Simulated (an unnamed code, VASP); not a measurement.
# Cross-check of La2O3 between VASP and the unnamed code, part 3 of 3

Aim: how closely do two programs agree when they are given the same cell, functional and k mesh? The cell is taken from a series of runs on this material, whose earlier steps may have relaxed, scaled, displaced or heated it; both programs get it as it stands.

VASP 6.6.1 and the unnamed code.

So far: Set-up; VASP: zone-centre phonons, LDA.

## (3) the unnamed code: zone-centre phonons, LDA

Level of this step: the unnamed code beside VASP: Kohn-Sham DFT, plane waves, LDA (unnamed code).

The unnamed code runs on its PAW soft_1 files.

The same cell, functional (in two slightly different forms) and mesh now go to the unnamed code, which takes its cutoff from its data sets.

File input.yaml:

```yaml
crystal:
  lattice:
    - [4.0384308095, 0.0, 0.0]
    - [-2.0192154047, 3.4973836724, 0.0]
    - [0.0, 0.0, 5.6172159178]
  atoms:
    - { symbol: O, position: [0.6666666667, 0.3333333333, 0.3434402724] }
    - { symbol: O, position: [0.3333333333, 0.6666666667, 0.6565597276] }
    - { symbol: O, position: [0.0, 0.0, 0.0] }
    - { symbol: La, position: [0.6666666667, 0.3333333333, 0.7600477391] }
    - { symbol: La, position: [0.3333333333, 0.6666666667, 0.2399522609] }
kpoints:
  mp_grid: { grid: [9, 9, 4] }
hamiltonian:
  xc: lda
  pseudopotentials: { kind: paw, paw: { folder: soft_1 }, xc_functional: pbe }
scf:
  occupations: { method: fixed }
output:
  eigenvalues: true
phonons:
  method: dfpt
  dielectric: true
  rigid_motions: translations
```

Started as:

```bash
$ dft run input.yaml --threads 8 --pin off --max-ram 16384MiB --backend cpu --events-out ev --progress --plain --runs-dir out
```

Numbers of over 12 decimals in the logs are rounded to 6 here.

The log of the run:

```text
Engine: dft, aarch64-unknown-linux-gnu
Pseudopotentials: kind: paw
Pseudopotential: O, paw, valence charge 6, recommended cutoff 420 eV (normal), soft_1/O.paw
Pseudopotential: La, paw, valence charge 11, recommended cutoff 420 eV (normal), soft_1/La.paw
Functional definition: SPW92
  exchange = slater_x
  correlation = pw_c
Crystal: 5 atoms, lattice volume = 79.337 Å³
Basis set: ecut = 420 eV, 1531 PW (Γ), exchange–correlation on 54×54×80 points (8 copies of the dense FFT grid, shifted against one another)
Bands: 25, of which v1, the nominal top of the filled ones, is band 20 counted from 1 (19 counted from 0)
Symmetry: 12 space group operations
k-points: 95 of 324 (irreducible under 2 space group operations, time reversal used)
Non-local potential: O, projectors of the file, l = 0: 2, l = 1: 2, l = 2: 1
Non-local potential: La, projectors of the file, l = 0: 3, l = 1: 2, l = 2: 2, l = 3: 3
PAW form: soft (Blöchl's): semilocal exchange-correlation on the pseudo side does not see the compensation charge
PAW frozen core: O, regenerated for the run's functional, and the local potential with it (the file was generated under x = pbe(κ = 0.804, μ = 0.219515), c = pbe(β = 0.066725))
PAW frozen core: La, regenerated for the run's functional, and the local potential with it (the file was generated under x = pbe(κ = 0.804, μ = 0.219515), c = pbe(β = 0.066725))
PAW one-centre angular grid: O, 110 points (default); XC on 64 Gauss nodes
PAW one-centre angular grid: La, 590 points (default); XC on 64 Gauss nodes
Initial density: superposition of atomic densities (chi_scale 0.1, normalization cell, long waves kept (reshape's long-wave potential 0.01 eV rms))
Initial wavefunctions: pseudopotential atomic-orbital guess
Functional: x = slater, c = lda
SCF iter   1: F=—  HF=-13828.935816 eV  |F-HF|=—  |Δ(HF+E_count)|=         —  Δρ=7.46e-2  dr2=4.09e0  ethr=3.10e-3  ⟨swp⟩=3.7  Hψ=9517  notcnv=0  defer=178
preconditioner: auto → Resta (q_TF=auto, 2.434 Å⁻¹)  ε∞=5.8  [insulator: Δε(μ)=2.700 eV  Ē_g=11.393 eV  n_scr=22 (ndim 8)  ℏωp=25.0 eV  f_vac=0.000  ε∞_Penn≈5.8]
SCF iter   2: F=—  HF=-13828.340029 eV  |F-HF|=—  |Δ(HF+E_count)|=   5.96e-1  Δρ=3.50e-2  dr2=1.15e0  ethr=3.10e-3  ⟨swp⟩=5.0  Hψ=6429  notcnv=0  defer=195
SCF iter   3: F=—  HF=-13828.193635 eV  |F-HF|=—  |Δ(HF+E_count)|=   1.46e-1  Δρ=1.58e-2  dr2=2.85e-1  ethr=2.87e-3  ⟨swp⟩=2.3  Hψ=4155  notcnv=0  defer=172
SCF iter   4: F=—  HF=-13828.148223 eV  |F-HF|=—  |Δ(HF+E_count)|=   4.54e-2  Δρ=5.39e-3  dr2=2.90e-2  ethr=7.14e-4  ⟨swp⟩=4.1  Hψ=4244  notcnv=0  defer=268
SCF iter   5: F=—  HF=-13828.145404 eV  |F-HF|=—  |Δ(HF+E_count)|=   2.82e-3  Δρ=3.77e-3  dr2=1.10e-2  ethr=7.25e-5  ⟨swp⟩=4.7  Hψ=4521  notcnv=0  defer=284
SCF iter   6: F=—  HF=-13828.144212 eV  |F-HF|=—  |Δ(HF+E_count)|=   1.19e-3  Δρ=1.23e-3  dr2=1.25e-3  ethr=2.74e-5  ⟨swp⟩=2.8  Hψ=3806  notcnv=0  defer=284
SCF iter   7: F=—  HF=-13828.144519 eV  |F-HF|=—  |Δ(HF+E_count)|=   3.06e-4  Δρ=2.58e-4  dr2=5.55e-5  ethr=3.14e-6  ⟨swp⟩=3.0  Hψ=3830  notcnv=0  defer=284
SCF iter   8: F=—  HF=-13828.144529 eV  |F-HF|=—  |Δ(HF+E_count)|=   1.02e-5  Δρ=3.06e-5  dr2=7.95e-7  ethr=1.39e-7  ⟨swp⟩=2.2  Hψ=3673  notcnv=0  defer=278
SCF iter   9: F=—  HF=-13828.144529 eV  |F-HF|=—  |Δ(HF+E_count)|=   8.97e-8  Δρ=6.32e-6  dr2=3.64e-8  ethr=1.99e-9  ⟨swp⟩=2.1  Hψ=4031  notcnv=0  defer=253
SCF iter  10: F=—  HF=-13828.144529 eV  |F-HF|=—  |Δ(HF+E_count)|=   4.79e-9  Δρ=9.76e-7  dr2=6.45e-10  ethr=9.09e-11  ⟨swp⟩=2.3  Hψ=3798  notcnv=0  defer=253
SCF iter  11: F=-13828.144529 eV  HF=-13828.144529 eV  |F-HF|=4.18e-11  |Δ(HF+E_count)|=  1.56e-10  Δρ=3.20e-7  dr2=6.06e-11  ethr=1.00e-12  ⟨swp⟩=19.0  Hψ=19738  notcnv=0
SCF 1 converged in 11 iterations: F = -13828.144529 eV  dr2 = 6.06e-11
  greatest PAW one-centre occupation: 0.972 electrons in one spin orbital (limit 2), on the La atom at site 4 (counted from 0), in its partial waves of l = 0
NSCF: frozen V_eff on 4 k-points
DFPT response loops at Γ: preconditioner auto → Resta (q_TF=auto, 2.434 Å⁻¹)  ε∞=4.2 (no band partly filled); β = 1.00, the filter's whole step (`scf.mixing.beta` (0.50) is not read by the response loops at its default; to damp them type it under 1.00, their step now; it binds the ground state too); Broyden in place of MSR1
── the response to a field inside a basis, on 10×10×4 k-points: an SCF that follows is theirs, and a resumed run solves both again ──
Bands: 21, of which v1, the nominal top of the filled ones, is band 20 counted from 1 (19 counted from 0)
k-points: 110 of 400 (irreducible under 4 space group operations)
Initial density: handed on by an earlier stage of this run
Initial wavefunctions: pseudopotential atomic-orbital guess (no wavefunctions were taken with the density)
Eigensolver: Dense (110 Hₖ)
SCF iter   1: F=—  HF=-13828.138927 eV  |F-HF|=—  |Δ(HF+E_count)|=         —  Δρ=3.83e-4  dr2=2.32e-5  ethr=1.00e-1
preconditioner: auto → Resta (q_TF=auto, 2.434 Å⁻¹)  ε∞=5.5  [insulator: Δε(μ)=3.487 eV  Ē_g=11.745 eV  n_scr=22 (ndim 8)  ℏωp=25.0 eV  f_vac=0.023  ε∞_Penn≈5.5]
SCF iter   2: F=—  HF=-13828.138921 eV  |F-HF|=—  |Δ(HF+E_count)|=   6.80e-6  Δρ=1.60e-4  dr2=9.19e-6  ethr=5.79e-8
SCF iter   3: F=—  HF=-13828.138919 eV  |F-HF|=—  |Δ(HF+E_count)|=   1.82e-6  Δρ=8.55e-5  dr2=1.05e-6  ethr=2.30e-8
SCF iter   4: F=-13828.138918 eV  HF=-13828.138918 eV  |F-HF|=2.99e-8  |Δ(HF+E_count)|=   3.61e-7  Δρ=7.48e-6  dr2=3.67e-8  ethr=2.63e-9
SCF 1 converged in 4 iterations: F = -13828.138918 eV  dr2 = 3.67e-8
DFPT response loops at Γ: preconditioner auto → Resta (q_TF=auto, 2.434 Å⁻¹)  ε∞=4.1 (no band partly filled); β = 1.00, the filter's whole step (`scf.mixing.beta` (0.50) is not read by the response loops at its default; to damp them type it under 1.00, their step now; it binds the ground state too); Broyden in place of MSR1
SCF converged after 11 iterations
Free energy (F): -13828.144529 eV
Harris-Foulkes:  -13828.144529 eV  (|F-HF|=4.18e-11)
Internal energy: -13828.144529 eV  (E = F + TS)
E sigma→0 (E₀):  -13828.144529 eV
Fermi energy:    9.814523 eV
--- Per-component energies (eV) ---
  E_band       = -4.923504
  E_kinetic    = 877.637462
  E_local      = -1449.520695  (includes V_loc(G=0)·N_el)
  E_nonlocal   = 344.554901
  E_hartree    = 536.827823
  E_xc         = -498.312564
  E_vxc        = -565.572799  (∫ρ·V_xc dr)
  E_paw        = -10942.873856  (= ΣΔE_a)
  E_vpaw       = -285.680120  (= ΣTr[D̂ρ^β])
  E_aug_tail   = 0.002342  (compensation charges beyond the density's cutoff)
  E_ewald      = -2697.394359
  E_core_change = 0.934417  (= ΣΔE_core)
  E_smearing   = -0.000000  (= −TS)
  E_closure    = 0.000000  (closes the sum)
  Σ components = -13828.144529   (vs F -13828.144529, Δ=0.00e0)
--- Band table (eV; the first three rows and the last of 95) ---
  k-point 0: bands = [... 16 lower, 8.0758, 9.3336, 9.3336, 9.5169, 13.7120, 13.7120, 13.8883, 14.9524, ... 1 higher]
  k-point 1: bands = [... 16 lower, 8.5102, 9.1754, 9.4330, 9.4330, 13.8583, 13.8583, 14.0541, 14.9110, ... 1 higher]
  k-point 2: bands = [... 16 lower, 8.3556, 9.0065, 9.5513, 9.5513, 14.0010, 14.0010, 14.2430, 14.8744, ... 1 higher]
  k-point 94: bands = [... 16 lower, 8.9437, 9.1834, 9.4686, 9.6102, 14.1375, 14.2874, 14.4545, 14.7329, ... 1 higher]
--- Phonons (Γ-DFPT): 6 representative perturbations + reference, on 95 of 324 k-points (Σ response iterations 23) ---
  k mesh reduced under 2 symmetry operations, with k and −k counted as one. Each operation leaves every solved perturbation unchanged. A smaller set is not considered because the run solves the response to a homogeneous field
  ASR residual: 2.500e-4 → 0.000e0 eV/Å²; symmetrization residual: 2.502e-6 eV/Å²
  ASR residual per site (eV/Å²): 2.28e-4 2.28e-4 2.50e-4 4.89e-5 4.89e-5
  Γ frequencies (cm⁻¹): 0.00 0.00 0.00 107.10 107.10 173.70 173.70 200.83 206.33 349.48 349.48 362.91 362.91 376.30 433.64
  ε∞ (high-frequency dielectric tensor):
        4.963616    -0.000000     0.000000
       -0.000000     4.963616    -0.000000
        0.000000    -0.000000     5.047230
  ε⁰ (static dielectric tensor: ions relaxed, cell fixed):
       33.375353    -0.000000     0.000000
       -0.000000    33.375353     0.000000
        0.000000     0.000000    26.462404
  ε⁰ − ε∞ (ionic part):
       28.411737    -0.000000     0.000000
       -0.000000    28.411737     0.000000
        0.000000     0.000000    21.415174
  softest optical mode at Γ: 107.10 cm⁻¹; the repairs (sum rule, projections) moved no ω² at Γ by more than (2.21 cm⁻¹)²
  Born effective charges Z* (e; rows j = field, columns β = displacement):
    site 0:
        -2.72211    0.00000    0.00000
         0.00000   -2.72211   -0.00000
        -0.00000   -0.00000   -2.83038
    site 1:
        -2.72211    0.00000    0.00000
         0.00000   -2.72211   -0.00000
        -0.00000   -0.00000   -2.83038
    site 2:
        -2.87747    0.00000   -0.00000
        -0.00000   -2.87747    0.00000
         0.00000   -0.00000   -2.40009
    site 3:
         4.16085   -0.00000   -0.00000
        -0.00000    4.16085    0.00000
        -0.00000    0.00000    4.03042
    site 4:
         4.16085   -0.00000   -0.00000
        -0.00000    4.16085    0.00000
        -0.00000    0.00000    4.03042
  Z* charge neutrality: 3.505e-3 e pre-enforcement
  solved inside a basis spanned on kpoints, on 10×10×4 k-points, its susceptibility summed on 12×12×8: ε∞ is read to err by 1.4e-2, Z* by 1.6e-2 e (field_mesh: kpoints solves on kpoints); Z* is corrected for what the basis lacks
  optical modes at Γ without the LO–TO term, one row a degenerate level:
      ω (cm⁻¹)  modes    IR ((D/Å)²/amu)
[...]
optical modes at Γ + LO–TO along q̂ = [1.0000, 0.0000, 0.0000]:
      ω (cm⁻¹)  modes    IR ((D/Å)²/amu)
[...]
optical modes at Γ + LO–TO along q̂ = [0.0000, 1.0000, 0.0000]:
      ω (cm⁻¹)  modes    IR ((D/Å)²/amu)
[...]
optical modes at Γ + LO–TO along q̂ = [0.0000, 0.0000, 1.0000]:
      ω (cm⁻¹)  modes    IR ((D/Å)²/amu)
        107.10      2             0.0000
        173.70      2            59.0684
        206.33      1             0.0000
        349.48      2            19.0534
        362.91      2             0.0000
        373.66      1             6.2175
        376.30      1             0.0000
        533.67      1            30.5892
```

The job ended after 1.7 min (8 threads of Arm Neoverse N1, shared host; peak memory 1.2 GiB).

Reading the cycles: dr2 is the Hartree energy of the density residual (eV), the measure of convergence; HF is the Harris–Foulkes estimate of the energy, which meets the free energy F at convergence.

## (4) Comparison

Known differences besides the potentials themselves: fixed occupations in the unnamed code, narrow Gaussian smearing in VASP; VASP's response is taken on the typed mesh, the unnamed code refines its own for the field response alone; the cutoff is 420 eV in the unnamed code and 600 eV in VASP; VASP's log shows a relativistic correction to its local exchange, the unnamed code's none. Total energies have different zeros and are not compared.

Both answers:

```tsv
quantity	unnamed code	VASP	difference
ε∞ xx	4.96	4.97	-0.04 %
ε∞ yy	4.96	4.97	-0.04 %
ε∞ zz	5.05	5.05	+0.03 %
Born charge of O1 (mean of the diagonal) (e)	-2.76	-2.76	0.00
Born charge of La4 (mean of the diagonal) (e)	4.12	4.12	0.00
optical mode 1 to 2 (cm⁻¹)	107.1	107.1	-0.04 %
optical mode 3 to 4 (cm⁻¹)	173.7	173.6	+0.04 %
optical mode 5 (cm⁻¹)	200.8	201.0	-0.08 %
optical mode 6 (cm⁻¹)	206.3	206.5	-0.06 %
optical mode 7 to 8 (cm⁻¹)	349.5	348.5	+0.29 %
optical mode 9 to 10 (cm⁻¹)	362.9	361.6	+0.36 %
optical mode 11 (cm⁻¹)	376.3	376.4	-0.02 %
optical mode 12 (cm⁻¹)	433.6	434.1	-0.10 %
```

Modes are paired by rising frequency, not by their patterns, so a pair may set unlike modes beside each other; they are those without the splitting of longitudinal modes.

## (5) Summary of results

* r.m.s. difference of the optical zone-centre modes, each program's sorted by frequency (zone-centre phonons, LDA): 0.69 cm⁻¹

The r.m.s. difference of the optical zone-centre modes, each program's sorted by frequency is 0.69 cm⁻¹ (zone-centre phonons, LDA). Such differences can come from data sets, numerical settings and the points named under the comparisons, not from the functional's error against experiment.

[Lines on the potential files, build, host, timing and source positions are cut from VASP's logs without a mark.]

[Logs are printed without paths, hosts, clocks, repeated set-up lines and the standing remarks that a program may print on its own settings, such as how far it seeks lower states.]

[Hosts, paths, dates, database ids (printed as entryN), source tags and the programs' standing remarks are cut or masked in the printed files.]

[VASP runs that did not converge can be left out without a line of their own.]
